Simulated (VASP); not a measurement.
# VRe (Cmmm) in VASP: notebook

VRe is run at these levels: PBEsol; tasks: single point.

Program: VASP 6.6.1. These are calculated values, not measurements. Logs are shortened: lines on timing, memory, paths and dates and some standing lists are left out, and cuts for length are marked.

### 1 The cell of the first run

It takes space group Cmmm (No. 65, orthorhombic). The conventional cell has a = 3.030 Å, b = 4.373 Å, c = 4.231 Å, α = 90.00°, β = 90.00°, γ = 90.00°. Within 3.4 Å of V (site symmetry mmm) lie 8 Re at 2.60 to 3.04 Å and 6 V at 2.66 to 3.03 Å. Within 3.4 Å of Re (site symmetry mmm) lie 8 V at 2.60 to 3.04 Å and 6 Re at 2.66 to 3.03 Å.

### 2 Single point, PBEsol

File INCAR:

```
  ALGO = Normal
  EDIFF = 1E-6
  ENCUT = 520
  GGA = PS
  ISIF = 2
  ISMEAR = 0
  LASPH = True
  LCHARG = False
  LREAL = False
  LWAVE = False
  NBANDS = 17
  NELM = 100
  PREC = Accurate
  SIGMA = 0.15
```

File KPOINTS:

```
k-points
0
Gamma
  22 22 12
```

File POSCAR:

```
VRe
1.0
    1.5148466500     -2.1866679986      0.0000000000
    1.5148466500      2.1866679986      0.0000000000
    0.0000000000      0.0000000000      4.2305703037
V Re
1 1
Direct
    0.5000000000      0.5000000000      0.5000000000
    0.0000000000      0.0000000000      0.0000000000
```

Potentials or basis: VASP PAW PBE potentials, release 64 (V_sv, Re).

Command:

```console
> cat potpaw_PBE.64/V_sv/POTCAR potpaw_PBE.64/Re/POTCAR > POTCAR
> mpirun -np 1 vasp_std > vasp.out
```

OUTCAR:

```text
EDIFF = 1E-6
   ENCUT = 520
   GGA = PS
   ISIF = 2
   ISMEAR = 0
   LASPH = True
   LREAL = False
   NELM = 100
   PREC = Accurate

 ion  position               nearest neighbor table
   1  0.500  0.500  0.500-   2 2.60   2 2.60   2 2.60   2 2.60   2 3.04   2 3.04   2 3.04   2 3.04

   2  0.000  0.000  0.000-   1 2.60   1 2.60   1 2.60   1 2.60   1 3.04   1 3.04   1 3.04   1 3.04

  LATTYP: Found a base centered orthorhombic cell.
 ALAT       =     3.0296933000
 B/A-ratio  =     1.4434913254
 C/A-ratio  =     1.3963691651

  Lattice vectors:

 A1 = (   1.5148466500,  -2.1866679986,   0.0000000000)
 A2 = (   1.5148466500,   2.1866679986,   0.0000000000)
 A3 = (   0.0000000000,   0.0000000000,   4.2305703037)

Analysis of symmetry for initial positions (statically):
=====================================================================
 Subroutine PRICEL returns:
 Original cell was already a primitive cell.

 Routine SETGRP: Setting up the symmetry group for a
 base centered orthorhombic supercell.

 Subroutine GETGRP returns: Found  8 space group operations
 (whereof  8 operations were pure point group operations)
 out of a pool of  8 trial point group operations.

The static configuration has the point symmetry D_2h.

Analysis of symmetry for dynamics (positions and initial velocities):
=====================================================================
 Subroutine PRICEL returns:
 Original cell was already a primitive cell.

 Routine SETGRP: Setting up the symmetry group for a
 base centered orthorhombic supercell.

 Subroutine GETGRP returns: Found  8 space group operations
 (whereof  8 operations were pure point group operations)
 out of a pool of  8 trial point group operations.

The dynamic configuration has the point symmetry D_2h.

 Subroutine INISYM returns: Found  8 space group operations
 (whereof  8 operations are pure point group operations),
 and found     1 'primitive' translations

----------------------------------------------------------------------------------------

                                     Primitive cell

  volume of cell :      28.0272

  direct lattice vectors                    reciprocal lattice vectors
     1.514846650 -2.186667999  0.000000000     0.330066413 -0.228658397  0.000000000
     1.514846650  2.186667999  0.000000000     0.330066413  0.228658397  0.000000000
     0.000000000  0.000000000  4.230570304     0.000000000  0.000000000  0.236374750

  length of vectors
     2.660127311  2.660127311  4.230570304     0.401532688  0.401532688  0.236374750

  position of ions in fractional coordinates (direct lattice)
     0.500000000  0.500000000  0.500000000
     0.000000000  0.000000000  0.000000000

  ion indices of the primitive-cell ions
   primitive index   ion index
                 1           1
                 2           2

----------------------------------------------------------------------------------------

 KPOINTS: k-points

Automatic generation of k-mesh.
 Grid dimensions read from file:
 generate k-points for:   22   22   12

 Generating k-lattice:

  Cartesian coordinates                     Fractional coordinates (reciprocal lattice)
     0.015003019 -0.010393564  0.000000000     0.045454545 -0.000000000  0.000000000
     0.015003019  0.010393564  0.000000000    -0.000000000  0.045454545  0.000000000
     0.000000000  0.000000000  0.019697896     0.000000000  0.000000000  0.083333333

  Length of vectors
     0.018251486  0.018251486  0.019697896

  Shift w.r.t. Gamma in fractional coordinates (k-lattice)
     0.000000000  0.000000000  0.000000000

 Subroutine IBZKPT returns following result:
 ===========================================

 Found    931 irreducible k-points:

 Following reciprocal coordinates:
            Coordinates               Weight
  0.000000  0.000000  0.000000      1.000000
  0.045455  0.000000  0.000000      4.000000
  0.090909  0.000000  0.000000      4.000000
  0.136364  0.000000  0.000000      4.000000
  0.181818  0.000000  0.000000      4.000000
  0.227273  0.000000  0.000000      4.000000
[... 16 lines left out ...]
  0.500000  0.045455  0.000000      4.000000
 -0.454545  0.045455  0.000000      4.000000
 [... further k-points ...]
   k-points           NKPTS =    931   k-points in BZ     NKDIM =    931   number of bands    NBANDS=     17
   number of dos      NEDOS =    301   number of ions     NIONS =      2
   total plane-waves  NPLWV =  12800
   dimension x,y,z NGX =    20 NGY =   20 NGZ =   32
   dimension x,y,z NGXF=    40 NGYF=   40 NGZF=   64
   ions per type =               1   1
   NGX,Y,Z   is equivalent  to a cutoff of  12.50, 12.50, 12.57 a.u.
   NGXF,Y,Z  is equivalent  to a cutoff of  25.00, 25.00, 25.15 a.u.
 SYSTEM =  unknown system
   PREC   = accura    normal or accurate (medium, high low for compatibility)
   ISTART =      0    job   : 0-new  1-cont  2-samecut
   ICHARG =      2    charge: 1-file 2-atom 10-const
   ISPIN  =      1    spin polarized calculation?
   LNONCOLLINEAR =      F non collinear calculations
   LSORBIT =      F    spin-orbit coupling
   LASPH  =      T    aspherical Exc in radial PAW
   ENCUT  =  520.0 eV  38.22 Ry    6.18 a.u.   4.95  4.95  7.87*2*pi/ulx,y,z
   NELM   =    100;   NELMIN=  2; NELMDL= -5     # of ELM steps
   EDIFF  = 0.1E-05   stopping-criterion for ELM
   LREAL  =      F    real-space projection
   EDIFFG = 0.1E-04   stopping-criterion for IOM
   NSW    =      0    number of steps for IOM
   IBRION =     -1    ionic relax: 0-MD 1-quasi-New 2-CG
   NFREE  =      0    steps in history (QN), initial steepest desc. (CG)
   ISIF   =      2    stress and relaxation
   ISYM   =      2    0-nonsym 1-usesym 2-fastsym
   POTIM  = 0.5000    time-step for ionic-motion
   TEBEG  =    0.0;   TEEND  =   0.0 temperature during run
   PSTRESS=    0.0 pullay stress
   NELECT =      20.0000    total number of electrons
   NUPDOWN=      -1.0000    fix difference up-down
   EMIN   =  10.00;   EMAX   =-10.00  energy-range for DOS
   EFERMI =   0.00;   METHOD = LEGACY
   ISMEAR =     0;   SIGMA  =   0.15  broadening in eV -4-tet -1-fermi 0-gaus
   EFERMI_NEDOS =   21; number of points for ismear=-14 and -15
   IALGO  =     38    algorithm
   IMIX   =      4    mixing-type and parameters
     AMIX     =   0.40;   BMIX     =  1.00
     AMIX_MAG =   1.60;   BMIX_MAG =  1.00
  volume/ion in A,a.u.               =      14.01        94.57
  Fermi-wavevector in a.u.,A,eV,Ry     =   1.462934  2.764544 29.118854  2.140175
  Thomas-Fermi vector in A             =   2.579088
   LORBIT       =      0    0 simple, 1 ext, 2 COOP (PROOUT), +10 PAW based schemes
   GGA     = PS    functional components
   LHFCALC =     F    Hartree Fock is set to
   AEXX    =    0.0000 exact exchange contribution
   IVDW    =     0    specifies the selected vdW correction
   LEPSILON=     F    determine dielectric tensor
   LRPA    =     F    only Hartree local field effects (RPA)
 non-spin polarized calculation
 Gauss-broadening in eV      SIGMA  =   0.15
  energy-cutoff  :      520.00
  volume of cell :       28.03
 maximum number of plane-waves:       769
   NGX =  9   NGY =  9   NGZ = 15

 number of electron      20.0000004 magnetization

 Free energy of the ion-electron system (eV)
  ---------------------------------------------------
  ext. energy  EPLUGINS =         0.00000000
  ---------------------------------------------------
  free energy    TOTEN  =       -23.53549116 eV

  energy without entropy =      -23.52141336  energy(sigma->0) =      -23.52845226

 E-fermi :   9.1773     XC(G=0): -13.5000

 val. band max:        9.1768185203   @ k =  -0.1818   0.1364   0.5000
 cond. band min:       9.1773230948   @ k =  -0.3636   0.2727   0.2500
 fundamental gap:      0.0005045745
 Fermi energy:         9.1772653361

 k-point     1 :       0.0000    0.0000    0.0000
  band No.  band energies     occupation
      1     -54.9049      2.00000
      2     -28.9283      2.00000
      3     -28.5769      2.00000
      4     -28.4470      2.00000
      5       0.0255      2.00000
      6       3.6047      2.00000
[... 9 lines left out ...]
     16      13.3981      0.00000
     17      19.7755      0.00000

 k-point     2 :       0.0455    0.0000    0.0000
  band No.  band energies     occupation
      1     -54.9033      2.00000
      2     -28.9274      2.00000
      3     -28.5828      2.00000
      4     -28.4530      2.00000
      5       0.1025      2.00000
      6       3.6613      2.00000
[... 9 lines left out ...]
     16      13.5555      0.00000
     17      19.7432      0.00000

 k-point     3 :       0.0909    0.0000    0.0000
  band No.  band energies     occupation
      1     -54.8986      2.00000
      2     -28.9247      2.00000
      3     -28.6026      2.00000
      4     -28.4681      2.00000
      5       0.3287      2.00000
      6       3.8263      2.00000
[... 9 lines left out ...]
     16      14.0216      0.00000
     17      19.6491      0.00000

 k-point     4 :       0.1364    0.0000    0.0000
  band No.  band energies     occupation
      1     -54.8913      2.00000
      2     -28.9203      2.00000
      3     -28.6402      2.00000
      4     -28.4853      2.00000
      5       0.6894      2.00000
      6       4.0832      2.00000
[... 9 lines left out ...]
     16      14.7278      0.00000
     17      19.5017      0.00000
[... 343 lines left out ...]
      1     -54.8255      2.00000
      2     -29.0515      2.00000
      3     -28.8820      2.00000
      4     -28.5484      2.00000
      5       3.4935      2.00000
      6       5.2283      2.00000
[... 9 lines left out ...]
     16      15.9951      0.00000
     17      20.2517      0.00000

 k-point    23 :       0.5000    0.0455    0.0000
  band No.  band energies     occupation
      1     -54.8245      2.00000
      2     -29.0587      2.00000
      3     -28.8808      2.00000
      4     -28.5469      2.00000
      5       3.5214      2.00000
      6       5.1820      2.00000
[... 9 lines left out ...]
     16      15.7243      0.00000
     17      20.5738      0.00000

 k-point    24 :      -0.4545    0.0455    0.0000
  band No.  band energies     occupation
      1     -54.8267      2.00000
      2     -29.0448      2.00000
      3     -28.8815      2.00000
      4     -28.5440      2.00000
      5       3.5093      2.00000
      6       5.2341      2.00000
[... 9 lines left out ...]
     16      16.2957      0.00000
     17      19.8982      0.00000

 [... further k-points ...]
[... 5 lines left out ...]
  --------------------------------------------------------------------------------------
  -------------------------------------------------------------------------------------
  Total       -1.0181528     -1.1329944     -1.0365465     -0.0000000      0.0000000      0.0000000
  in kB      -58.2026990    -64.7676144    -59.2541707     -0.0000000      0.0000000      0.0000000
  external PRESSURE =     -60.7414947 kB  Pullay stress =       0.0000000 kB

 VOLUME and BASIS-vectors are now :
 -----------------------------------------------------------------------------
  energy-cutoff  :      520.00
  volume of cell :       28.03
      direct lattice vectors                 reciprocal lattice vectors
     1.514846650 -2.186667999  0.000000000     0.330066413 -0.228658397  0.000000000
     1.514846650  2.186667999  0.000000000     0.330066413  0.228658397  0.000000000
     0.000000000  0.000000000  4.230570304     0.000000000  0.000000000  0.236374750

 POSITION                                       TOTAL-FORCE (eV/Angst)
 -----------------------------------------------------------------------------------
      1.51485      0.00000      2.11529         0.000000      0.000000      0.000000
      0.00000      0.00000      0.00000        -0.000000     -0.000000      0.000000
 -----------------------------------------------------------------------------------
    total drift:                                0.000000      0.000000      0.000000

  FREE ENERGIE OF THE ION-ELECTRON SYSTEM (eV)
  ---------------------------------------------------
  free  energy   TOTEN  =       -23.5354911644 eV

  energy  without entropy=      -23.5214133618  energy(sigma->0) =      -23.52845226
```

Wall time 2.7 min (1 thread of Intel Xeon 6975P-C (Granite Rapids), shared host); peak memory 0.54 GiB.

What came out:

| Item | Value |
| --- | --- |
| Free energy | -23.5355 eV |
| Pressure | -6.1 GPa |
| Band gap on the k mesh | zero (bands 10 and 11 overlap by 2.59 eV) |

Caveat: the cell stands under tension; the PAW data sets were made with another functional, which shifts forces and pressure a little; spin-orbit coupling is left out, which moves the levels of the heavy elements.

### 3 Single point, PBEsol

File INCAR:

```
SYSTEM = VRe
PREC = Accurate
ENCUT = 520
EDIFF = 1E-6
ISMEAR = 0
SIGMA = 0.15
LREAL = .False.
LASPH = .True.
NELM = 100
ALGO = Normal
ISIF = 2
LWAVE = .False.
LCHARG = .False.
GGA = PS
NBANDS = 17
```

File KPOINTS:

```
Automatic mesh
0
Gamma
  20 20 12
  0 0 0
```

POSCAR is that of step 2.

Potentials or basis: VASP PAW PBE potentials, release 64 (V_sv, Re).

Command:

```console
> cat potpaw_PBE.64/V_sv/POTCAR potpaw_PBE.64/Re/POTCAR > POTCAR
> mpirun -np 1 vasp_std > vasp.out
```

It took 2.3 min on 1 thread of Intel Xeon 6975P-C (Granite Rapids), shared host; peak memory 0.48 GiB.

It converged, with:

| Property | Result |
| --- | --- |
| Free energy | -23.5377 eV |
| Pressure | -6.1 GPa |
| Band gap on the k mesh | zero (bands 10 and 11 overlap by 2.55 eV) |

Stress tensor (GPa, compression positive):
```
-5.92  0.00  0.00
 0.00 -6.52  0.00
 0.00  0.00 -5.87
```

Levels at points of the mesh, in eV from the Fermi level:
| k point | band 6 | band 7 | band 8 | band 9 | band 10 | band 11 | band 12 | band 13 | band 14 | band 15 |
| --- | --- | --- | --- | --- | --- | --- | --- | --- | --- | --- |
| (0.00, 0.00, 0.00) | -5.58 | -3.75 | -1.39 | -1.20 | -0.46 | 1.02 | 1.28 | 1.57 | 1.58 | 1.88 |
| (0.50, 0.00, 0.00) | -4.00 | -2.90 | -2.79 | -1.77 | -1.28 | 0.95 | 1.23 | 2.13 | 2.31 | 4.43 |
| (0.50, 0.50, 0.00) | -5.40 | -4.52 | -3.23 | 0.46 | 1.61 | 2.19 | 2.92 | 3.44 | 3.64 | 4.59 |
| (0.00, 0.00, 0.50) | -5.07 | -3.48 | -2.30 | -0.92 | -0.79 | 0.38 | 0.75 | 1.08 | 1.18 | 1.57 |
| (0.50, 0.00, 0.50) | -5.65 | -3.55 | -2.35 | 0.73 | 0.81 | 1.45 | 1.63 | 2.03 | 2.13 | 3.57 |
| (0.50, 0.50, 0.50) | -4.50 | -2.74 | -2.39 | -1.32 | -0.18 | -0.05 | 0.53 | 2.99 | 4.50 | 6.16 |

Caveat: the cell stands under tension; the PAW data sets were made with another functional, which shifts forces and pressure a little; spin-orbit coupling is left out, which moves the levels of the heavy elements.
